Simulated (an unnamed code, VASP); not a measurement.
## TiO2 in two plane-wave programs

One calculation is typed for both programs; each brings its own data sets. How far apart do they land? The cell is taken from a series of runs on this material, whose earlier steps may have relaxed, scaled, displaced or heated it; both programs get it as it stands.

Method: plane waves, with VASP 6.6.1 beside it; HSE06, in the unnamed code.

## (1) The structure

Symmetry: P2_1/c, No. 14, monoclinic system. Conventional cell: a = 4.813 Å, b = 4.872 Å, c = 5.041 Å, α = 90.00°, β = 99.86°, γ = 90.00°. Nearest to Ti lie 7 O at 1.88 to 2.20 Å. Nearest to O lie 4 Ti at 2.00 to 2.20 Å. Nearest to O lie 3 Ti at 1.88 to 2.03 Å. Farther neighbours and most contacts between anions are not listed.

## (2) the unnamed code: G0W0 gap, HSE06

The unnamed code runs on its PAW soft_1 files.

Quasiparticle shifts depend on high empty states and on the cores, so they are the hardest test of two PAW sets.

Contents of input.yaml:

```yaml
crystal:
  lattice:
    - [4.8126997814, 0.0, 0.0]
    - [0.0, 4.87188446, 0.0]
    - [-0.8628854487, 0.0, 4.9665942755]
  atoms:
    - { symbol: Ti, position: [0.27743526, 0.44719164, 0.71314827] }
    - { symbol: Ti, position: [0.72256474, 0.94719164, 0.78685173] }
    - { symbol: Ti, position: [0.72256474, 0.55280836, 0.28685173] }
    - { symbol: Ti, position: [0.27743526, 0.05280836, 0.21314827] }
    - { symbol: O, position: [0.44536099, 0.74236826, 0.96677186] }
    - { symbol: O, position: [0.55463901, 0.24236826, 0.53322814] }
    - { symbol: O, position: [0.55463901, 0.25763174, 0.03322814] }
    - { symbol: O, position: [0.44536099, 0.75763174, 0.46677186] }
    - { symbol: O, position: [0.06383822, 0.32303448, 0.35155674] }
    - { symbol: O, position: [0.93616178, 0.82303448, 0.14844326] }
    - { symbol: O, position: [0.93616178, 0.67696552, 0.64844326] }
    - { symbol: O, position: [0.06383822, 0.17696552, 0.85155674] }
kpoints:
  mp_grid: { grid: [2, 2, 2] }
hamiltonian:
  xc: hse06
  pseudopotentials: { kind: paw, paw: { folder: soft_1 } }
scf:
  occupations: { method: fixed }
gw:
  n_empty_bands: 264
  ecut_chi: 100
  qp_bands: [v4, c4]
  qp_kpoints: band_edges
  screening: { model: contour_deformation }
```

Command:

```
$ dft run input.yaml --threads 2 --pin off --max-ram 92160MiB --backend cuda --events-out ev --progress --plain --runs-dir out --devices 1 --max-vram 13GiB
```

Numbers of over 12 decimals in the logs are rounded to 6 here.

The program printed:

```text
exact exchange: scf.exx.singularity resolves to wigner_seitz, which cuts the screened interaction at the faces of the exchange supercell's Wigner-Seitz cell, so that each pair interacts once, at the shortest of its separations (the periodic images that this leaves out come, for a point-like exchange hole, to about 0.009 eV on a filled level). The cut falls within the interaction's reach, and what an exchange supercel [...]
GPUs: using 1 of 1 available (devices: 1).
Engine: dft, x86_64-unknown-linux-gnu
Pseudopotentials: kind: paw
Pseudopotential: Ti, paw, valence charge 12, recommended cutoff 420 eV (normal), soft_1/Ti.paw
Pseudopotential: O, paw, valence charge 6, recommended cutoff 420 eV (normal), soft_1/O.paw
Functional definition: HSE06
  parameter a = 0.25
  parameter omega = 0.11/bohr
  exchange = pbe_x - a*pbe_x_sr(omega) + a*exact_x_sr(omega)
  correlation = pbe_c
davidson cushion auto → on  (no smearing: the cushion is to keep the highest requested band from converging to the state above it; pin scf.eigensolver.cushion to override)
device memory: the entry about to start is reckoned to put 1.7 GiB on a device that reports 50.6 GiB free (of which the cap on the GPU budget leaves the run 13.0 GiB)
GPU FFT provider: cuFFT
GPU libraries: cuBLAS 13.8.2, cuFFT 12.4.0, cuSOLVER 12.3.4
Crystal: 12 atoms, lattice volume = 116.451 Å³
Basis set: ecut = 420 eV, 2283 PW (Γ)
Bands: 60, of which v1, the nominal top of the filled ones, is band 48 counted from 1 (47 counted from 0)
Symmetry: 4 space group operations
Space group: P21/c (ITA 14), of the structure as read, at distance tolerance 4.9e-5 Å
k-points: 8
Non-local potential: Ti, projectors of the file, l = 0: 3, l = 1: 2, l = 2: 3, l = 3: 1
Non-local potential: O, projectors of the file, l = 0: 2, l = 1: 2, l = 2: 1
PAW form: soft (Blöchl's): semilocal exchange-correlation on the pseudo side does not see the compensation charge
PAW frozen core: Ti, regenerated for the run's functional, and the local potential with it (the file was generated under x = pbe(κ = 0.804, μ = 0.219515), c = pbe(β = 0.066725))
PAW frozen core: O, regenerated for the run's functional, and the local potential with it (the file was generated under x = pbe(κ = 0.804, μ = 0.219515), c = pbe(β = 0.066725))
PAW one-centre angular grid: Ti, 590 points (default); XC on 64 Gauss nodes
PAW one-centre angular grid: O, 110 points (default); XC on 96 Gauss nodes
Initial density: superposition of atomic densities (chi_scale 0.1, normalization cell, long waves kept (reshape's long-wave potential 0.02 eV rms))
Initial wavefunctions: pseudopotential atomic-orbital guess
GPU buffer pool allocated for 46656 grid points (all kernels)
GPU transforms: local potential and band sums: pruned to the plane-wave sphere, on 36×36×36
Functional: x = pbe(κ = 0.804, μ = 0.219515), c = pbe(β = 0.066725), warm-up for x = pbe(κ = 0.804, μ = 0.219515) + 0.25 (exact − pbe) at short range (hse, ω = 0.207870 Å⁻¹), c = pbe(β = 0.066725); HSE06 as pw.x's `hse` composes it (authors' and Libxc's form: `xc: wpbeh`)
SCF iter   1: F=—  HF=-14554.280476 eV  |F-HF|=—  |Δ(HF+E_count)|=         —  Δρ=6.19e-2  dr2=4.32e0  ethr=1.00e-1  ⟨swp⟩=3.0  Hψ=1395  notcnv=0
preconditioner: auto → none  [insulator: Δε(μ)=2.406 eV  Ē_g=10.036 eV  n_scr=30 (ndim 8)  ℏωp=27.5 eV  f_vac=0.000]
SCF iter   2: F=—  HF=-14554.624609 eV  |F-HF|=—  |Δ(HF+E_count)|=   3.44e-1  Δρ=6.53e-2  dr2=4.10e0  ethr=4.50e-3  ⟨swp⟩=4.0  Hψ=1417  notcnv=0
SCF iter   3: F=—  HF=-14554.333126 eV  |F-HF|=—  |Δ(HF+E_count)|=   2.91e-1  Δρ=3.71e-2  dr2=1.73e0  ethr=4.27e-3  ⟨swp⟩=3.0  Hψ=1158  notcnv=0
SCF iter   4: F=—  HF=-14554.228762 eV  |F-HF|=—  |Δ(HF+E_count)|=   1.04e-1  Δρ=1.99e-2  dr2=4.93e-1  ethr=1.80e-3  ⟨swp⟩=2.0  Hψ=1056  notcnv=0
SCF iter   5: F=—  HF=-14554.211847 eV  |F-HF|=—  |Δ(HF+E_count)|=   1.69e-2  Δρ=9.38e-3  dr2=1.16e-1  ethr=5.14e-4  ⟨swp⟩=3.0  Hψ=1134  notcnv=0
iter 6 solved again at ethr=7.64e-7 eV; its pass at ethr=1.20e-4 eV (dr2=7.33e-4 eV) is discarded
[...]
E sigma→0 (E₀):  -14551.111341 eV
Fermi energy:    9.240491 eV
--- Per-component energies (eV) ---
  E_band       = -899.056873
  E_kinetic    = 2473.764408
  E_local      = -5876.824329  (includes V_loc(G=0)·N_el)
  E_nonlocal   = 624.724345
  E_hartree    = 2212.484252
  E_xc         = -838.392452
  E_vxc        = -1052.434263  (∫ρ·V_xc dr)
  E_exx        = -314.200360  (= α·E_x^exact, valence–valence)
  E_paw        = -5345.246703  (= ΣΔE_a)
  E_vpaw       = -864.863147  (= ΣTr[D̂ρ^β])
  E_aug_tail   = 0.005861  (compensation charges beyond the density's cutoff)
  E_ewald      = -7486.525333
  E_core_change = -0.901030  (= ΣΔE_core)
  E_smearing   = -0.000000  (= −TS)
  E_closure    = 0.000000  (closes the sum)
  Σ components = -14551.111341   (vs F -14551.111341, Δ=0.00e0)
--- Band table (eV; the first three rows and the last of 8) ---
  k-point 0: bands = [... 44 lower, 8.5502, 8.6831, 9.2354, 9.2405, 13.2647, 13.2955, 13.8034, 13.8682, ... 2 higher]
  k-point 1: bands = [... 44 lower, 8.0809, 8.0809, 8.7977, 8.7977, 13.4896, 13.4896, 13.6172, 13.6172, ... 2 higher]
  k-point 2: bands = [... 44 lower, 8.2437, 8.2437, 8.8213, 8.8213, 13.6795, 13.6795, 14.0078, 14.0078, ... 2 higher]
  k-point 7: bands = [... 44 lower, 7.9522, 7.9522, 8.2622, 8.2622, 13.3336, 13.3336, 13.7192, 13.7192, ... 2 higher]
  guard bands above this table: 6 of the run's 60 bands. The solve was not asked for them (output.publish_guard_bands: true or output.eigenvalues: true publishes all)
--- G₀W₀: contour deformation, 6 samples at zero and on the imaginary axis and 1 off it, 8 q-points, 264 empty bands' worth ---
  eigenvalues of the whole cell's RPA ε∞ on this k-mesh (on a slab, of 1 + 4πα/V) = 5.0920, 5.5128, 5.5133; static W/v taken at q = 0 is 0.186128
  gw.qp_kpoints: band_edges: 8 of 8 stored k-points solved, in 1 pass; an edge of the gap read off the rows below is read off those points alone
    ik  band        ε_KS         Σx   Σc(E_QP)       V_xc       Z   E_QP_lin       E_QP  E_QP is
     0    45      8.5502   -25.9111     4.2722   -22.1784  0.7646     9.0865     9.0898  root
     0    46      8.6831   -26.0317     4.1636   -22.4327  0.7660     9.2443     9.2477  root
     0    47      9.2354   -26.6711     4.4432   -22.8241  0.7686     9.8280     9.8317  root
     0    48      9.2405   -26.1804     4.5600   -22.1955  0.7590     9.8118     9.8156  root
     0    49     13.2647   -12.5531    -6.5653   -19.8423  0.7622    13.9959    13.9886  root
     0    50     13.2955   -12.7900    -6.4513   -19.9806  0.7612    14.0423    14.0348  root
     0    51     13.8034   -12.7943    -6.9955   -20.5040  0.7488    14.5256    14.5176  root
     0    52     13.8682   -13.3177    -6.5833   -20.6473  0.7516    14.6230    14.6146  root
     1    45      8.0809   -25.4129     4.4392   -21.4951  0.7557     8.5987     8.6022  root
     1    46      8.0809   -25.4129     4.4392   -21.4951  0.7557     8.5987     8.6022  root
     1    47      8.7977   -26.1602     4.4572   -22.2578  0.7639     9.3490     9.3525  root
     1    48      8.7977   -26.1602     4.4572   -22.2578  0.7639     9.3490     9.3525  root
     1    49     13.4896   -12.8645    -6.7781   -20.3742  0.7543    14.2291    14.2212  root
     1    50     13.4896   -12.8645    -6.7781   -20.3742  0.7543    14.2291    14.2212  root
     1    51     13.6172   -13.4705    -6.2001   -20.4376  0.7582    14.3924    14.3841  root
     1    52     13.6172   -13.4705    -6.2001   -20.4376  0.7582    14.3924    14.3841  root
     2    45      8.2437   -25.6665     4.2712   -21.9406  0.7583     8.7853     8.7889  root
     2    46      8.2437   -25.6665     4.2712   -21.9406  0.7583     8.7853     8.7889  root
     2    47      8.8213   -26.4541     4.4599   -22.5722  0.7649     9.3956     9.3993  root
     2    48      8.8213   -26.4541     4.4599   -22.5722  0.7649     9.3956     9.3993  root
     2    49     13.6795   -12.9042    -6.6253   -20.2473  0.7545    14.4049    14.3973  root
     2    50     13.6795   -12.9042    -6.6253   -20.2473  0.7545    14.4049    14.3973  root
     2    51     14.0078   -13.4517    -6.6973   -20.9082  0.7502    14.7759    14.7670  root
     2    52     14.0078   -13.4517    -6.6973   -20.9082  0.7502    14.7759    14.7670  root
[...]
7    45      7.9522   -25.8914     4.4502   -21.9522  0.7630     8.4601     8.4632  root
     7    46      7.9522   -25.8914     4.4502   -21.9522  0.7630     8.4601     8.4632  root
     7    47      8.2622   -25.8218     4.3888   -21.9613  0.7616     8.7872     8.7906  root
     7    48      8.2622   -25.8218     4.3888   -21.9613  0.7616     8.7872     8.7906  root
     7    49     13.3336   -12.7803    -6.2697   -19.7665  0.7624    14.0571    14.0501  root
     7    50     13.3336   -12.7803    -6.2697   -19.7665  0.7624    14.0571    14.0501  root
     7    51     13.7192   -13.1004    -6.5909   -20.4423  0.7555    14.4785    14.4702  root
     7    52     13.7192   -13.1004    -6.5909   -20.4423  0.7555    14.4785    14.4702  root
```

Wall time 30 s (1 × NVIDIA H100 80GB HBM3 (shared by up to 6 runs) with 2 threads of AMD EPYC 7R13 (Zen 3), shared host); peak memory 1.5 GiB.

The column dr2 measures how far the density is from self-consistency, as an energy; F and HF (Harris–Foulkes) agree once it is small.

(Continued in part 2 of 2.)

[Lines on the potential files, build, host, timing and source positions are cut from VASP's logs without a mark.]

[Logs are printed without paths, hosts, clocks, repeated set-up lines and the standing remarks that a program may print on its own settings, such as how far it seeks lower states.]

[Hosts, paths, dates, database ids (printed as entryN), source tags and the programs' standing remarks are cut or masked in the printed files.]

[VASP runs that did not converge can be left out without a line of their own.]
